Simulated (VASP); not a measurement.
# TiAu (P-6m2) in VASP: a series of runs

Runs on TiAu. Level: r2SCAN. Tasks: single point.

Everything below comes from runs of VASP 6.6.1. Logs are shortened: lines on timing, memory, paths and dates and some standing lists are left out, and cuts for length are marked.

## Step 1: The cell of the first run

Symmetry: P-6m2, No. 187, hexagonal system. Conventional cell: a = 2.600 Å, b = 2.600 Å, c = 3.965 Å, α = 90.00°, β = 90.00°, γ = 120.00°. Within 3.3 Å of Ti (site symmetry -6m2) lie 6 Au at 2.49 Å and 6 Ti at 2.60 Å. Au (site symmetry -6m2) has 6 Ti at 2.49 Å and 6 Au at 2.60 Å within 3.3 Å.

## Step 2: Single point, r2SCAN (11.61 Å³/atom)

POSCAR reads:

```
TiAu
1.0
    2.6002014549      0.0000000000      0.0000000000
   -1.3001007275      2.2518405149      0.0000000000
    0.0000000000      0.0000000000      3.9649957064
Ti Au
1 1
Direct
    0.0000000000      0.0000000000      0.0000000000
    0.3333333333      0.6666666667      0.5000000000
```

INCAR.step1 reads:

```
  PREC = Accurate
  ENCUT = 550
  ISMEAR = -1
  SIGMA = 0.05
  LREAL = False
  LASPH = True
  NELM = 120
  NBANDS = 18
  GGA = PE
  ALGO = Normal
  EDIFF = 1E-5
  LWAVE = True
  LCHARG = False
  GGA_COMPAT = False
```

INCAR.step2 reads:

```
  PREC = Accurate
  ENCUT = 550
  EDIFF = 1E-6
  ISMEAR = -1
  SIGMA = 0.05
  LREAL = False
  LASPH = True
  NELM = 120
  ALGO = Normal
  ISIF = 2
  LWAVE = False
  LCHARG = False
  METAGGA = R2SCAN
  LMIXTAU = True
  NBANDS = 18
  ISTART = 1
  GGA_COMPAT = False
```

KPOINTS reads:

```
regular mesh
0
Gamma
  13 13 7
```

Potentials or basis: VASP PAW PBE potentials, release 64 (Ti_sv, Au).

Command:

```bash
$ cat potpaw_PBE.64/Ti_sv/POTCAR potpaw_PBE.64/Au/POTCAR > POTCAR
$ cp INCAR.step1 INCAR
$ mpirun -np 1 vasp_std > vasp.out
$ cp INCAR.step2 INCAR
$ mpirun -np 1 vasp_std > vasp.out
```

OUTCAR:

```text
PREC = Accurate
   ENCUT = 550
   EDIFF = 1E-6
   ISMEAR = -1
   LREAL = False
   LASPH = True
   NELM = 120
   ISIF = 2
   METAGGA = R2SCAN
   ISTART = 1

 ion  position               nearest neighbor table
   1  0.000  0.000  0.000-   2 2.49   2 2.49   2 2.49   2 2.49   2 2.49   2 2.49
   2  0.333  0.667  0.500-   1 2.49   1 2.49   1 2.49   1 2.49   1 2.49   1 2.49

  LATTYP: Found a hexagonal cell.
 ALAT       =     2.6002014549
 C/A-ratio  =     1.5248801969

  Lattice vectors:

 A1 = (   2.6002014549,   0.0000000000,   0.0000000000)
 A2 = (  -1.3001007275,   2.2518405149,   0.0000000000)
 A3 = (   0.0000000000,   0.0000000000,   3.9649957064)

Analysis of symmetry for initial positions (statically):
=====================================================================
 Subroutine PRICEL returns:
 Original cell was already a primitive cell.

 Routine SETGRP: Setting up the symmetry group for a
 hexagonal supercell.

 Subroutine GETGRP returns: Found 12 space group operations
 (whereof 12 operations were pure point group operations)
 out of a pool of 24 trial point group operations.

The static configuration has the point symmetry D_3h.

Analysis of symmetry for dynamics (positions and initial velocities):
=====================================================================
 Subroutine PRICEL returns:
 Original cell was already a primitive cell.

 Routine SETGRP: Setting up the symmetry group for a
 hexagonal supercell.

 Subroutine GETGRP returns: Found 12 space group operations
 (whereof 12 operations were pure point group operations)
 out of a pool of 24 trial point group operations.

The dynamic configuration has the point symmetry D_3h.

 Subroutine INISYM returns: Found 12 space group operations
 (whereof 12 operations are pure point group operations),
 and found     1 'primitive' translations

----------------------------------------------------------------------------------------

                                     Primitive cell

  volume of cell :      23.2160

  direct lattice vectors                    reciprocal lattice vectors
     2.600201455  0.000000000  0.000000000     0.384585586  0.222040592  0.000000000
    -1.300100728  2.251840515  0.000000000     0.000000000  0.444081183  0.000000000
     0.000000000  0.000000000  3.964995706     0.000000000  0.000000000  0.252207083

  length of vectors
     2.600201455  2.600201455  3.964995706     0.444081183  0.444081183  0.252207083

  position of ions in fractional coordinates (direct lattice)
     0.000000000  0.000000000  0.000000000
     0.333333333  0.666666667  0.500000000

  ion indices of the primitive-cell ions
   primitive index   ion index
                 1           1
                 2           2

----------------------------------------------------------------------------------------

 KPOINTS: regular mesh

Automatic generation of k-mesh.
 Grid dimensions read from file:
 generate k-points for:   13   13    7

 Generating k-lattice:

  Cartesian coordinates                     Fractional coordinates (reciprocal lattice)
     0.029583507  0.017080046  0.000000000     0.076923077  0.000000000  0.000000000
     0.000000000  0.034160091  0.000000000     0.000000000  0.076923077  0.000000000
     0.000000000  0.000000000  0.036029583     0.000000000  0.000000000  0.142857143

  Length of vectors
     0.034160091  0.034160091  0.036029583

  Shift w.r.t. Gamma in fractional coordinates (k-lattice)
     0.000000000  0.000000000  0.000000000

 Subroutine IBZKPT returns following result:
 ===========================================

 Found     84 irreducible k-points:

 Following reciprocal coordinates:
            Coordinates               Weight
  0.000000  0.000000  0.000000      1.000000
  0.076923  0.000000  0.000000      6.000000
  0.153846  0.000000  0.000000      6.000000
  0.230769 -0.000000  0.000000      6.000000
  0.307692  0.000000  0.000000      6.000000
  0.384615 -0.000000  0.000000      6.000000
[... 16 lines left out ...]
  0.076923  0.000000  0.142857     12.000000
  0.153846  0.000000  0.142857     12.000000
 [... further k-points ...]
   k-points           NKPTS =     84   k-points in BZ     NKDIM =     84   number of bands    NBANDS=     18
   number of dos      NEDOS =    301   number of ions     NIONS =      2
   total plane-waves  NPLWV =  12000
   dimension x,y,z NGX =    20 NGY =   20 NGZ =   30
   dimension x,y,z NGXF=    40 NGYF=   40 NGZF=   60
   ions per type =               1   1
   NGX,Y,Z   is equivalent  to a cutoff of  12.79, 12.79, 12.58 a.u.
   NGXF,Y,Z  is equivalent  to a cutoff of  25.57, 25.57, 25.16 a.u.
 SYSTEM =  unknown system
   PREC   = accura    normal or accurate (medium, high low for compatibility)
   ISTART =      1    job   : 0-new  1-cont  2-samecut
   ICHARG =      0    charge: 1-file 2-atom 10-const
   ISPIN  =      1    spin polarized calculation?
   LNONCOLLINEAR =      F non collinear calculations
   LSORBIT =      F    spin-orbit coupling
   LASPH  =      T    aspherical Exc in radial PAW
   ENCUT  =  550.0 eV  40.42 Ry    6.36 a.u.   4.97  4.97  7.58*2*pi/ulx,y,z
   NELM   =    120;   NELMIN=  2; NELMDL=  0     # of ELM steps
   EDIFF  = 0.1E-05   stopping-criterion for ELM
   LREAL  =      F    real-space projection
   EDIFFG = 0.1E-04   stopping-criterion for IOM
   NSW    =      0    number of steps for IOM
   IBRION =     -1    ionic relax: 0-MD 1-quasi-New 2-CG
   NFREE  =      0    steps in history (QN), initial steepest desc. (CG)
   ISIF   =      2    stress and relaxation
   ISYM   =      2    0-nonsym 1-usesym 2-fastsym
   POTIM  = 0.5000    time-step for ionic-motion
   TEBEG  =    0.0;   TEEND  =   0.0 temperature during run
   PSTRESS=    0.0 pullay stress
   NELECT =      23.0000    total number of electrons
   NUPDOWN=      -1.0000    fix difference up-down
   EMIN   =  10.00;   EMAX   =-10.00  energy-range for DOS
   EFERMI =   0.00;   METHOD = LEGACY
   ISMEAR =    -1;   SIGMA  =   0.05  broadening in eV -4-tet -1-fermi 0-gaus
   EFERMI_NEDOS =   21; number of points for ismear=-14 and -15
   IALGO  =     38    algorithm
   IMIX   =      4    mixing-type and parameters
     AMIX     =   0.40;   BMIX     =  1.00
     AMIX_MAG =   1.60;   BMIX_MAG =  1.00
  volume/ion in A,a.u.               =      11.61        78.33
  Fermi-wavevector in a.u.,A,eV,Ry     =   1.632006  3.084044 36.238335  2.663442
  Thomas-Fermi vector in A             =   2.724048
   LORBIT       =      0    0 simple, 1 ext, 2 COOP (PROOUT), +10 PAW based schemes
   METAGGA = R2SCAN    functional components
   LHFCALC =     F    Hartree Fock is set to
   AEXX    =    0.0000 exact exchange contribution
   IVDW    =     0    specifies the selected vdW correction
   LEPSILON=     F    determine dielectric tensor
   LRPA    =     F    only Hartree local field effects (RPA)
 non-spin polarized calculation
  energy-cutoff  :      550.00
  volume of cell :       23.22
 maximum number of plane-waves:       703
 NGX is ok and might be reduce to    20
   NGX =  9   NGY =  9   NGZ = 15

 number of electron      23.0000001 magnetization

 Free energy of the ion-electron system (eV)
  ---------------------------------------------------
  ext. energy  EPLUGINS =         0.00000000
  ---------------------------------------------------
  free energy    TOTEN  =       -60.54839274 eV

  energy without entropy =      -60.52965361  energy(sigma->0) =      -60.53902317

 E-fermi :  15.6297     XC(G=0): -15.6315

 val. band max:       15.6285005538   @ k =   0.3077   0.3077   0.0000
 cond. band min:      15.6301046177   @ k =   0.0769   0.0000   0.1429
 fundamental gap:      0.0016040639
 Fermi energy:        15.6296967764

 k-point     1 :       0.0000    0.0000    0.0000
  band No.  band energies     occupation
      1     -42.9521      2.00000
      2     -18.4824      2.00000
      3     -17.3631      2.00000
      4     -17.3631      2.00000
      5       2.6427      2.00000
      6       6.2045      2.00000
[... 10 lines left out ...]
     17      27.1443      0.00000
     18      30.3185      0.00000

 k-point     2 :       0.0769    0.0000    0.0000
  band No.  band energies     occupation
      1     -42.9341      2.00000
      2     -18.4708      2.00000
      3     -17.4588      2.00000
      4     -17.3827      2.00000
      5       2.9246      2.00000
      6       6.3311      2.00000
[... 10 lines left out ...]
     17      27.1204      0.00000
     18      30.7532      0.00000

 k-point     3 :       0.1538    0.0000    0.0000
  band No.  band energies     occupation
      1     -42.8838      2.00000
      2     -18.4383      2.00000
      3     -17.7193      2.00000
      4     -17.4367      2.00000
      5       3.6991      2.00000
      6       6.6526      2.00000
[... 10 lines left out ...]
     17      27.0154      0.00000
     18      31.6071      0.00000

 k-point     4 :       0.2308   -0.0000    0.0000
  band No.  band energies     occupation
      1     -42.8120      2.00000
      2     -18.3919      2.00000
      3     -18.0762      2.00000
      4     -17.5119      2.00000
      5       4.5968      2.00000
      6       6.9999      2.00000
[... 375 lines left out ...]
      4     -17.3636      2.00000
      5       2.8045      2.00000
      6       6.4183      2.00000
[... 10 lines left out ...]
     17      28.1792      0.00000
     18      29.9227      0.00000

 k-point    23 :       0.0769    0.0000    0.1429
  band No.  band energies     occupation
      1     -42.9317      2.00000
      2     -18.4944      2.00000
      3     -17.4585      2.00000
      4     -17.3833      2.00000
      5       3.0821      2.00000
      6       6.5314      2.00000
[... 10 lines left out ...]
     17      28.1674      0.00000
     18      30.3679      0.00000

 k-point    24 :       0.1538    0.0000    0.1429
  band No.  band energies     occupation
      1     -42.8819      2.00000
      2     -18.4573      2.00000
      3     -17.7172      2.00000
      4     -17.4376      2.00000
      5       3.8398      2.00000
      6       6.8064      2.00000
[... 10 lines left out ...]
     17      28.1170      0.00000
     18      31.3341      0.00000

 [... further k-points ...]

------------------------ aborting loop because EDIFF is reached ----------------------------------------

  FORCE on cell =-STRESS in cart. coord.  units (eV):
  Direction    XX          YY          ZZ          XY          YZ          ZX
  --------------------------------------------------------------------------------------
  -------------------------------------------------------------------------------------
  Total       17.8407467     17.8407467     23.2048914     -0.0000000      0.0000000     -0.0000000
  in kB     1231.2217021   1231.2217021   1601.4108803     -0.0000000      0.0000000     -0.0000000
  external PRESSURE =    1354.6180948 kB  Pullay stress =       0.0000000 kB

 VOLUME and BASIS-vectors are now :
 -----------------------------------------------------------------------------
  energy-cutoff  :      550.00
  volume of cell :       23.22
      direct lattice vectors                 reciprocal lattice vectors
     2.600201455  0.000000000  0.000000000     0.384585586  0.222040592  0.000000000
    -1.300100728  2.251840515  0.000000000     0.000000000  0.444081183  0.000000000
     0.000000000  0.000000000  3.964995706     0.000000000  0.000000000  0.252207083

 POSITION                                       TOTAL-FORCE (eV/Angst)
 -----------------------------------------------------------------------------------
      0.00000      0.00000      0.00000         0.000000     -0.000000      0.000000
     -0.00000      1.50123      1.98250        -0.000000      0.000000      0.000000
 -----------------------------------------------------------------------------------
    total drift:                                0.000000     -0.000000     -0.000000

  FREE ENERGIE OF THE ION-ELECTRON SYSTEM (eV)
  ---------------------------------------------------
  free  energy   TOTEN  =       -60.5483927406 eV

  energy  without entropy=      -60.5296536082  energy(sigma->0) =      -60.53902317
```

Run time: 3.8 min. Hardware: 1 thread of Intel Xeon 8259CL, shared host; peak memory 0.17 GiB.

Results:

```yaml
Free_energy: -60.5484 eV
Pressure: 135.5 GPa
Band_gap_on_the_k_mesh: zero (an odd number of electrons rules out a gap without spin polarisation)
```

Caveat: the cell stands under pressure; the PAW data sets were made with another functional, which shifts forces and pressure a little; spin-orbit coupling is left out, which moves the levels of the heavy elements.

## Step 3: Single point, r2SCAN (13.02 Å³/atom)

This run uses another cell than the first one, of 13.02 Å³/atom.

POSCAR reads:

```
TiAu
1.0
    2.7012799289      0.0000000000      0.0000000000
   -1.3506399644      2.3393770412      0.0000000000
    0.0000000000      0.0000000000      4.1191282697
Ti Au
1 1
Direct
    0.0000000000      0.0000000000      0.0000000000
    0.3333333333      0.6666666667      0.5000000000
```

INCAR.step1 reads:

```
ALGO = Normal
EDIFF = 1E-5
ENCUT = 550
GGA = PE
GGA_COMPAT = F
ISMEAR = -1
LASPH = T
LCHARG = F
LREAL = F
LWAVE = T
NBANDS = 18
NELM = 120
PREC = Accurate
SIGMA = 0.05
```

INCAR.step2 reads:

```
ALGO = Normal
EDIFF = 1E-6
ENCUT = 550
GGA_COMPAT = F
ISIF = 2
ISMEAR = -1
ISTART = 1
LASPH = T
LCHARG = F
LMIXTAU = T
LREAL = F
LWAVE = F
METAGGA = R2SCAN
NBANDS = 18
NELM = 120
PREC = Accurate
SIGMA = 0.05
```

KPOINTS reads:

```
k-points
0
Gamma
  13 13 7
```

Potentials or basis: VASP PAW PBE potentials, release 64 (Ti_sv, Au).

Command:

```bash
$ cat potpaw_PBE.64/Ti_sv/POTCAR potpaw_PBE.64/Au/POTCAR > POTCAR
$ cp INCAR.step1 INCAR
$ mpirun -np 1 vasp_std > vasp.out
$ cp INCAR.step2 INCAR
$ mpirun -np 1 vasp_std > vasp.out
```

OUTCAR:

```text
EDIFF = 1E-6
   ENCUT = 550
   ISIF = 2
   ISMEAR = -1
   ISTART = 1
   LASPH = T
   LREAL = F
   METAGGA = R2SCAN
   NELM = 120
   PREC = Accurate

 ion  position               nearest neighbor table
   1  0.000  0.000  0.000-   2 2.58   2 2.58   2 2.58   2 2.58   2 2.58   2 2.58
   2  0.333  0.667  0.500-   1 2.58   1 2.58   1 2.58   1 2.58   1 2.58   1 2.58

  LATTYP: Found a hexagonal cell.
 ALAT       =     2.7012799289
 C/A-ratio  =     1.5248801968

  Lattice vectors:

 A1 = (   2.7012799289,   0.0000000000,   0.0000000000)
 A2 = (  -1.3506399644,   2.3393770412,   0.0000000000)
 A3 = (   0.0000000000,   0.0000000000,   4.1191282697)

Analysis of symmetry for initial positions (statically):
=====================================================================
 Subroutine PRICEL returns:
 Original cell was already a primitive cell.

 Routine SETGRP: Setting up the symmetry group for a
 hexagonal supercell.

 Subroutine GETGRP returns: Found 12 space group operations
 (whereof 12 operations were pure point group operations)
 out of a pool of 24 trial point group operations.

[... 155 lines left out ...]
  ---------------------------------------------------
  ext. energy  EPLUGINS =         0.00000000
  ---------------------------------------------------
  free energy    TOTEN  =       -62.34725202 eV

  energy without entropy =      -62.32515650  energy(sigma->0) =      -62.33620426

 E-fermi :  13.4812     XC(G=0): -14.8520

 val. band max:       13.4644456083   @ k =   0.3077   0.2308   0.0000
 cond. band min:      13.4868167791   @ k =   0.3077  -0.0000   0.2857
 fundamental gap:      0.0223711708
 Fermi energy:        13.4812456806

 k-point     1 :       0.0000    0.0000    0.0000
  band No.  band energies     occupation
      1     -45.2978      2.00000
      2     -20.7501      2.00000
      3     -19.9314      2.00000
      4     -19.9314      2.00000
      5       1.7782      2.00000
      6       4.9355      2.00000
[... 481 lines left out ...]
      5       2.8622      2.00000
      6       5.4516      2.00000
[... 10 lines left out ...]
     17      24.4817      0.00000
     18      28.7618      0.00000

 [... further k-points ...]
[... 5 lines left out ...]
  --------------------------------------------------------------------------------------
  -------------------------------------------------------------------------------------
  Total       10.9539123     10.9539123     14.3208445      0.0000000      0.0000000      0.0000000
  in kB      674.2247819    674.2247820    881.4629833      0.0000000      0.0000000      0.0000000
  external PRESSURE =     743.3041824 kB  Pullay stress =       0.0000000 kB

 VOLUME and BASIS-vectors are now :
 -----------------------------------------------------------------------------
  energy-cutoff  :      550.00
  volume of cell :       26.03
      direct lattice vectors                 reciprocal lattice vectors
     2.701279929  0.000000000  0.000000000     0.370194880  0.213732114  0.000000000
    -1.350639964  2.339377041  0.000000000     0.000000000  0.427464228  0.000000000
     0.000000000  0.000000000  4.119128270     0.000000000  0.000000000  0.242769813

 POSITION                                       TOTAL-FORCE (eV/Angst)
 -----------------------------------------------------------------------------------
      0.00000      0.00000      0.00000         0.000000     -0.000000      0.000000
     -0.00000      1.55958      2.05956        -0.000000      0.000000      0.000000
 -----------------------------------------------------------------------------------
    total drift:                                0.000000     -0.000000     -0.000000

  FREE ENERGIE OF THE ION-ELECTRON SYSTEM (eV)
  ---------------------------------------------------
  free  energy   TOTEN  =       -62.3472520165 eV

  energy  without entropy=      -62.3251565030  energy(sigma->0) =      -62.33620426
```

It took 2.7 min on 1 thread of Intel Xeon 8259CL, shared host; peak memory 0.19 GiB.

Results:

```
Free energy            : -62.3473 eV
Pressure               : 74.3 GPa
Band gap on the k mesh : zero (an odd number of electrons rules out a gap without spin polarisation)
```

Levels at points of the mesh, in eV from the Fermi level:
```
           k point  band 8  band 9  band 10  band 11  band 12  band 13  band 14  band 15  band 16  band 17
(0.00, 0.00, 0.00)   -6.81   -5.06    -5.06    -1.19     0.10     1.13     1.13     3.31     3.31    10.02
```

Caveat: the cell stands under pressure; the PAW data sets were made with another functional, which shifts forces and pressure a little; spin-orbit coupling is left out, which moves the levels of the heavy elements.
